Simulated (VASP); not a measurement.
# Ta12N19 (a cell with a defect) in VASP: a series of runs

Ta12N19 (a cell with a defect) is run at these levels: r2SCAN; tasks: single point.

Everything below comes from runs of VASP 6.6.1. Logs are shortened: lines on timing, memory, paths and dates and some standing lists are left out, and cuts for length are marked.

**1. The cell of the first run**

The cell holds a defect, 31 atoms: a = 5.462 Å, b = 10.924 Å, c = 10.235 Å, α = 90.00°, β = 90.00°, γ = 138.42°.

**2. Single point, r2SCAN**

Input file POSCAR:

```
Ta12N19
1.0
    1.9387053243     -5.1062032507      0.0000000000
    3.8774106485     10.2124065013      0.0000000000
    0.0000000000      0.0000000000     10.2351147877
Ta N
12 19
Direct
    0.1925799178      0.3949338671      0.2499129682
    0.8602346011      0.0660773801      0.4456637961
    0.1298149295      0.4310171417      0.5635694151
    0.1301504049      0.4298503044      0.9419891789
    0.8040676913      0.1045393797      0.7470191980
    0.8660012584      0.0660336549      0.0611736477
    0.1874762048      0.8952423947      0.2507175025
    0.8728902555      0.5657417327      0.4359501359
    0.1477102135      0.9358060563      0.5578912393
    0.1256222824      0.9310430898      0.9357751161
    0.8085279219      0.5991002222      0.7516385690
    0.8705252741      0.5693255654      0.0604966556
    0.0954882929      0.4966059137      0.3836526594
    0.6864073582      0.1597444814      0.5703976375
    0.3140416891      0.3479792561      0.4300208474
    0.6849496602      0.1529681164      0.9243618532
    0.2513203919      0.3864667528      0.7501097271
    0.3068403021      0.3444179088      0.0728755193
    0.0309145272      0.4665887862      0.1222630855
    0.9464073368      0.0232275415      0.8789046553
    0.7605262434      0.1168174310      0.2515275981
    0.9458070418      0.0206984100      0.6211029176
    0.0141638597      0.9617902709      0.3795762144
    0.2968668346      0.8434341223      0.4273133350
    0.6906162205      0.6511349650      0.9303729383
    0.2084257391      0.8778253106      0.7432759606
    0.3054813667      0.8473919496      0.0715300139
    0.0343591080      0.9707019518      0.1193978986
    0.9766083054      0.5337600339      0.8806041178
    0.7681950148      0.6129953578      0.2473841198
    0.9285992982      0.5116406452      0.6206798378
```

Input file INCAR.step1:

```
  PREC = Accurate
  ENCUT = 580
  ISMEAR = -1
  SIGMA = 0.01
  LREAL = Auto
  LASPH = T
  NELM = 120
  NBANDS = 134
  NELECT = 228.0
  GGA = PE
  ALGO = Normal
  EDIFF = 1E-5
  LWAVE = T
  LCHARG = F
  GGA_COMPAT = F
```

Input file INCAR.step2:

```
  PREC = Accurate
  ENCUT = 580
  EDIFF = 1E-6
  ISMEAR = -1
  SIGMA = 0.01
  LREAL = Auto
  LASPH = T
  NELM = 120
  ALGO = Normal
  ISIF = 2
  LWAVE = F
  LCHARG = T
  METAGGA = R2SCAN
  LMIXTAU = T
  LELF = T
  LVHAR = T
  NBANDS = 134
  NELECT = 228.0
  ISTART = 1
  GGA_COMPAT = F
```

Input file KPOINTS:

```
Automatic mesh
0
Gamma
  1 1 1
  0.25 0.25 0.25
```

Potentials or basis: VASP PAW PBE potentials, release 64 (Ta_pv, N).

Launch:

```sh
> cat potpaw_PBE.64/Ta_pv/POTCAR potpaw_PBE.64/N/POTCAR > POTCAR
> cp INCAR.step1 INCAR
> mpirun -np 1 vasp_std > vasp.out
> cp INCAR.step2 INCAR
> mpirun -np 1 vasp_std > vasp.out
```

OUTCAR:

```text
PREC = Accurate
   ENCUT = 580
   EDIFF = 1E-6
   ISMEAR = -1
   LREAL = Auto
   LASPH = T
   NELM = 120
   ISIF = 2
   METAGGA = R2SCAN
   NELECT = 228.0
   ISTART = 1

 ion  position               nearest neighbor table
   1  0.193  0.395  0.250-  21 2.02  19 2.03  13 2.07  30 2.09  18 2.12  15 2.15   6 3.20   4 3.22
                             2 3.23   8 3.25  12 3.25   3 3.28
   2  0.860  0.066  0.446-  23 1.97  22 2.01  24 2.05  15 2.06  21 2.24  14 2.24   9 3.03   5 3.16
                             9 3.19   1 3.23   7 3.27   3 3.28
   3  0.130  0.431  0.564-  31 1.94  14 1.98  13 2.03  17 2.19  15 2.25   8 2.99   5 3.15  11 3.26
                             2 3.28   1 3.28   8 3.38
   4  0.130  0.430  0.942-  29 1.95  16 2.02  25 2.04  19 2.05  18 2.22  17 2.23  12 3.01   5 3.21
                             1 3.22  11 3.27   6 3.28  12 3.31
   5  0.804  0.105  0.747-  22 2.04  17 2.05  20 2.06  16 2.12  14 2.15  26 2.16   3 3.15   2 3.16
                             9 3.18   4 3.21  10 3.25   6 3.29
   6  0.866  0.066  0.061-  28 1.93  18 2.03  27 2.04  20 2.05  21 2.22  16 2.29  10 2.99   1 3.20
                             7 3.26   4 3.28   5 3.29  10 3.35
   7  0.187  0.895  0.251-  30 2.05  23 2.05  28 2.05  21 2.08  24 2.11  27 2.13  12 3.20   8 3.20
                             9 3.20   6 3.26   2 3.27  10 3.29
   8  0.873  0.566  0.436-  13 1.93  24 2.02  15 2.03  31 2.07  30 2.18   3 2.99   7 3.20   1 3.25
                            11 3.30   9 3.33   3 3.38
   9  0.148  0.936  0.558-  14 1.97  22 2.01  23 2.06  26 2.10  24 2.17   2 3.03   5 3.18   2 3.19
[... 12 lines left out ...]
  18  0.307  0.344  0.073-   6 2.03  12 2.05   1 2.12   4 2.22
  19  0.031  0.467  0.122-  12 1.97   1 2.03   4 2.05
  20  0.946  0.023  0.879-  10 1.95   6 2.05   5 2.06
  21  0.761  0.117  0.252-   1 2.02   7 2.08   6 2.22   2 2.24
  22  0.946  0.021  0.621-   9 2.01   2 2.01   5 2.04
  23  0.014  0.962  0.380-   2 1.97   7 2.05   9 2.06
  24  0.297  0.843  0.427-   8 2.02   2 2.05   7 2.11   9 2.17
  25  0.691  0.651  0.930-  10 2.03   4 2.04  11 2.15  12 2.20
  26  0.208  0.878  0.743-  11 2.02   9 2.10   5 2.16  10 2.19
  27  0.305  0.847  0.072-  12 2.02   6 2.04   7 2.13  10 2.25
  28  0.034  0.971  0.119-   6 1.93   7 2.05  10 2.07
  29  0.977  0.534  0.881-   4 1.95  11 2.02  12 2.05
  30  0.768  0.613  0.247-   7 2.05   1 2.09  12 2.14   8 2.18
  31  0.929  0.512  0.621-   3 1.94  11 2.02   8 2.07

  LATTYP: Found a simple monoclinic cell.
 ALAT       =     5.4618577400
 B/A-ratio  =     1.8739255533
 C/A-ratio  =     1.4170164757
 COS(beta)  =    -0.3500539071

  Lattice vectors:

 A1 = (   1.9387053243,  -5.1062032507,   0.0000000000)
 A2 = (   0.0000000000,   0.0000000000, -10.2351147877)
 A3 = (   5.8161159728,   5.1062032506,   0.0000000000)

Analysis of symmetry for initial positions (statically):
=====================================================================
 Subroutine PRICEL returns:
 Original cell was already a primitive cell.

 Routine SETGRP: Setting up the symmetry group for a
 simple monoclinic supercell.

 Subroutine GETGRP returns: Found  1 space group operations
 (whereof  1 operations were pure point group operations)
 out of a pool of  4 trial point group operations.

The static configuration has the point symmetry C_1 .

Analysis of symmetry for dynamics (positions and initial velocities):
=====================================================================
 Subroutine PRICEL returns:
 Original cell was already a primitive cell.

 Routine SETGRP: Setting up the symmetry group for a
 simple monoclinic supercell.

 Subroutine GETGRP returns: Found  1 space group operations
 (whereof  1 operations were pure point group operations)
 out of a pool of  4 trial point group operations.

The dynamic configuration has the point symmetry C_1 .

 Subroutine INISYM returns: Found  1 space group operations
 (whereof  1 operations are pure point group operations),
 and found     1 'primitive' translations

----------------------------------------------------------------------------------------

                                     Primitive cell

  volume of cell :     405.2869

  direct lattice vectors                    reciprocal lattice vectors
     1.938705324 -5.106203251  0.000000000     0.257904073 -0.097920113  0.000000000
     3.877410649 10.212406501  0.000000000     0.128952037  0.048960057  0.000000000
     0.000000000  0.000000000 10.235114788     0.000000000  0.000000000  0.097702861

  length of vectors
     5.461857740 10.923715480 10.235114788     0.275867467  0.137933734  0.097702861

[... 75 lines left out ...]
 Generating k-lattice:

  Cartesian coordinates                     Fractional coordinates (reciprocal lattice)
     0.257904073 -0.097920113  0.000000000     1.000000000  0.000000000  0.000000000
     0.128952037  0.048960057  0.000000000     0.000000000  1.000000000  0.000000000
     0.000000000  0.000000000  0.097702861     0.000000000  0.000000000  1.000000000

  Length of vectors
     0.275867467  0.137933734  0.097702861

  Shift w.r.t. Gamma in fractional coordinates (k-lattice)
     0.250000000  0.250000000  0.250000000

 Subroutine IBZKPT returns following result:
 ===========================================

 Found      2 irreducible k-points:

 Following reciprocal coordinates:
            Coordinates               Weight
  0.250000  0.250000  0.250000      2.000000
 -0.250000 -0.250000  0.250000      2.000000
   k-points           NKPTS =      2   k-points in BZ     NKDIM =      2   number of bands    NBANDS=    134
   number of dos      NEDOS =    301   number of ions     NIONS =     31
   total plane-waves  NPLWV = 345600
   dimension x,y,z NGX =    48 NGY =   90 NGZ =   80
   dimension x,y,z NGXF=    96 NGYF=  180 NGZF=  160
   ions per type =              12  19
   NGX,Y,Z   is equivalent  to a cutoff of  14.61, 13.70, 12.99 a.u.
   NGXF,Y,Z  is equivalent  to a cutoff of  29.22, 27.39, 25.99 a.u.
 SYSTEM =  unknown system
   PREC   = accura    normal or accurate (medium, high low for compatibility)
   ISTART =      1    job   : 0-new  1-cont  2-samecut
   ICHARG =      0    charge: 1-file 2-atom 10-const
   ISPIN  =      1    spin polarized calculation?
   LNONCOLLINEAR =      F non collinear calculations
   LSORBIT =      F    spin-orbit coupling
   LASPH  =      T    aspherical Exc in radial PAW
   ENCUT  =  580.0 eV  42.63 Ry    6.53 a.u.  10.73 21.45 20.10*2*pi/ulx,y,z
   NELM   =    120;   NELMIN=  2; NELMDL=  0     # of ELM steps
   EDIFF  = 0.1E-05   stopping-criterion for ELM
   LREAL  =      T    real-space projection
   EDIFFG = 0.1E-04   stopping-criterion for IOM
   NSW    =      0    number of steps for IOM
   IBRION =     -1    ionic relax: 0-MD 1-quasi-New 2-CG
   NFREE  =      0    steps in history (QN), initial steepest desc. (CG)
   ISIF   =      2    stress and relaxation
   ISYM   =      2    0-nonsym 1-usesym 2-fastsym
   POTIM  = 0.5000    time-step for ionic-motion
   TEBEG  =    0.0;   TEEND  =   0.0 temperature during run
   PSTRESS=    0.0 pullay stress
   NELECT =     228.0000    total number of electrons
   NUPDOWN=      -1.0000    fix difference up-down
   EMIN   =  10.00;   EMAX   =-10.00  energy-range for DOS
   EFERMI =   0.00;   METHOD = LEGACY
   ISMEAR =    -1;   SIGMA  =   0.01  broadening in eV -4-tet -1-fermi 0-gaus
   EFERMI_NEDOS =   21; number of points for ismear=-14 and -15
   IALGO  =     38    algorithm
   IMIX   =      4    mixing-type and parameters
     AMIX     =   0.40;   BMIX     =  1.00
     AMIX_MAG =   1.60;   BMIX_MAG =  1.00
  volume/ion in A,a.u.               =      13.07        88.23
  Fermi-wavevector in a.u.,A,eV,Ry     =   1.351447  2.553864 24.849791  1.826408
  Thomas-Fermi vector in A             =   2.478868
   LORBIT       =      0    0 simple, 1 ext, 2 COOP (PROOUT), +10 PAW based schemes
   METAGGA = R2SCAN    functional components
   LHFCALC =     F    Hartree Fock is set to
   AEXX    =    0.0000 exact exchange contribution
   IVDW    =     0    specifies the selected vdW correction
   LEPSILON=     F    determine dielectric tensor
   LRPA    =     F    only Hartree local field effects (RPA)
 non-spin polarized calculation
  energy-cutoff  :      580.00
  volume of cell :      405.29
 maximum number of plane-waves:     12855
 NGX is ok and might be reduce to    42
   NGX = 21   NGY = 43   NGZ = 41

 number of electron     228.0000001 magnetization

 Free energy of the ion-electron system (eV)
  ---------------------------------------------------
  ext. energy  EPLUGINS =         0.00000000
  ---------------------------------------------------
  free energy    TOTEN  =      -789.04039548 eV

  energy without entropy =     -789.04039281  energy(sigma->0) =     -789.04039415

 E-fermi :   5.6676     XC(G=0): -11.9831

 val. band max:        5.5531423920   @ k =  -0.2500  -0.2500   0.2500
 cond. band min:       5.7820524899   @ k =  -0.2500  -0.2500   0.2500
 fundamental gap:      0.2289100979
 Fermi energy:         5.6675974623

 k-point     1 :       0.2500    0.2500    0.2500
  band No.  band energies     occupation
      1     -32.4389      2.00000
      2     -32.4234      2.00000
      3     -32.3878      2.00000
      4     -32.3559      2.00000
      5     -32.3339      2.00000
      6     -32.3117      2.00000
[... 118 lines left out ...]
    125       7.1633      0.00000
    126       7.2043      0.00000

 k-point     2 :      -0.2500   -0.2500    0.2500
  band No.  band energies     occupation
      1     -32.4388      2.00000
      2     -32.4222      2.00000
      3     -32.3884      2.00000
      4     -32.3568      2.00000
      5     -32.3329      2.00000
      6     -32.3124      2.00000
[... 118 lines left out ...]
    125       7.1828      0.00000
    126       7.2310      0.00000
 [bands above 126 left out]

------------------------ aborting loop because EDIFF is reached ----------------------------------------

  FORCE on cell =-STRESS in cart. coord.  units (eV):
  Direction    XX          YY          ZZ          XY          YZ          ZX
  --------------------------------------------------------------------------------------
  -------------------------------------------------------------------------------------
  Total       11.6523700     10.8774763     17.0652180      0.9378820     -0.5478270     -0.7155353
  in kB       46.0640627     43.0007588     67.4620932      3.7076282     -2.1656655     -2.8286489
  external PRESSURE =      52.1756382 kB  Pullay stress =       0.0000000 kB

 VOLUME and BASIS-vectors are now :
 -----------------------------------------------------------------------------
  energy-cutoff  :      580.00
  volume of cell :      405.29
      direct lattice vectors                 reciprocal lattice vectors
     1.938705324 -5.106203251  0.000000000     0.257904073 -0.097920113  0.000000000
     3.877410649 10.212406501  0.000000000     0.128952037  0.048960057  0.000000000
     0.000000000  0.000000000 10.235114788     0.000000000  0.000000000  0.097702861

 POSITION                                       TOTAL-FORCE (eV/Angst)
 -----------------------------------------------------------------------------------
      1.90468      3.04987      2.55789         0.151637      0.333163      0.214115
      1.92395     -3.71772      4.56142         0.013043     -0.217769      0.059246
      1.92290      3.73886      5.76820         0.284735      0.150048      0.188003
      1.91903      3.72523      9.64137        -0.058464      0.266644     -0.199586
      1.96419     -3.03813      7.64583         0.131884     -0.190427     -0.210474
      1.93496     -3.74762      0.62612        -0.068861     -0.194697     -0.131385
[... 23 lines left out ...]
      3.86614      2.33760      2.53200         0.138812      0.263018      0.017884
      3.78412      0.48347      6.35273         0.045271      0.032076      0.060265
 -----------------------------------------------------------------------------------
    total drift:                               -0.000697     -0.002055      0.000216

  FREE ENERGIE OF THE ION-ELECTRON SYSTEM (eV)
  ---------------------------------------------------
  free  energy   TOTEN  =      -789.0403954767 eV

  energy  without entropy=     -789.0403928140  energy(sigma->0) =     -789.04039415
```

It took 9.7 min on 1 thread of Intel Xeon 6975P-C (Granite Rapids), shared host; peak memory 0.84 GiB.

What came out:

```
Free energy   : -789.0404 eV
Largest force : 0.533 eV/Å
```

Forces in eV/Å, atoms in the order of the input:
```
Ta   0.152  0.333  0.214
Ta   0.013 -0.218  0.059
Ta   0.285  0.150  0.188
Ta  -0.058  0.267 -0.200
Ta   0.132 -0.190 -0.210
Ta  -0.069 -0.195 -0.131
Ta  -0.046  0.319  0.024
Ta  -0.053 -0.102  0.322
Ta  -0.342 -0.011  0.170
Ta   0.007  0.143 -0.211
Ta  -0.137 -0.059 -0.511
Ta  -0.134 -0.352 -0.068
N   -0.031 -0.070 -0.203
N   -0.086 -0.063  0.087
N    0.005 -0.191 -0.236
N    0.044  0.122  0.144
N   -0.158 -0.097  0.083
N   -0.050 -0.182  0.028
N    0.053  0.074 -0.104
N   -0.024 -0.078  0.272
N   -0.123  0.107 -0.148
N   -0.023  0.102 -0.086
N    0.053 -0.002  0.012
N    0.144 -0.097 -0.229
N    0.132  0.100  0.121
N    0.060  0.035  0.235
N    0.031 -0.116  0.112
N    0.033  0.016 -0.011
N    0.009 -0.039  0.199
N    0.139  0.263  0.018
N    0.045  0.032  0.060
```

Caveat: the k points lie up to 1.23 Å⁻¹ apart; the cell carries a net charge on a neutralising background, which shifts energy and pressure; the cell is charged against a uniform background, so pressure and absolute levels hang on convention; the PAW data sets were made with another functional, which shifts forces and pressure a little; spin-orbit coupling is left out, which moves the levels of the heavy elements.

(Part 1 of 2 ends here.)
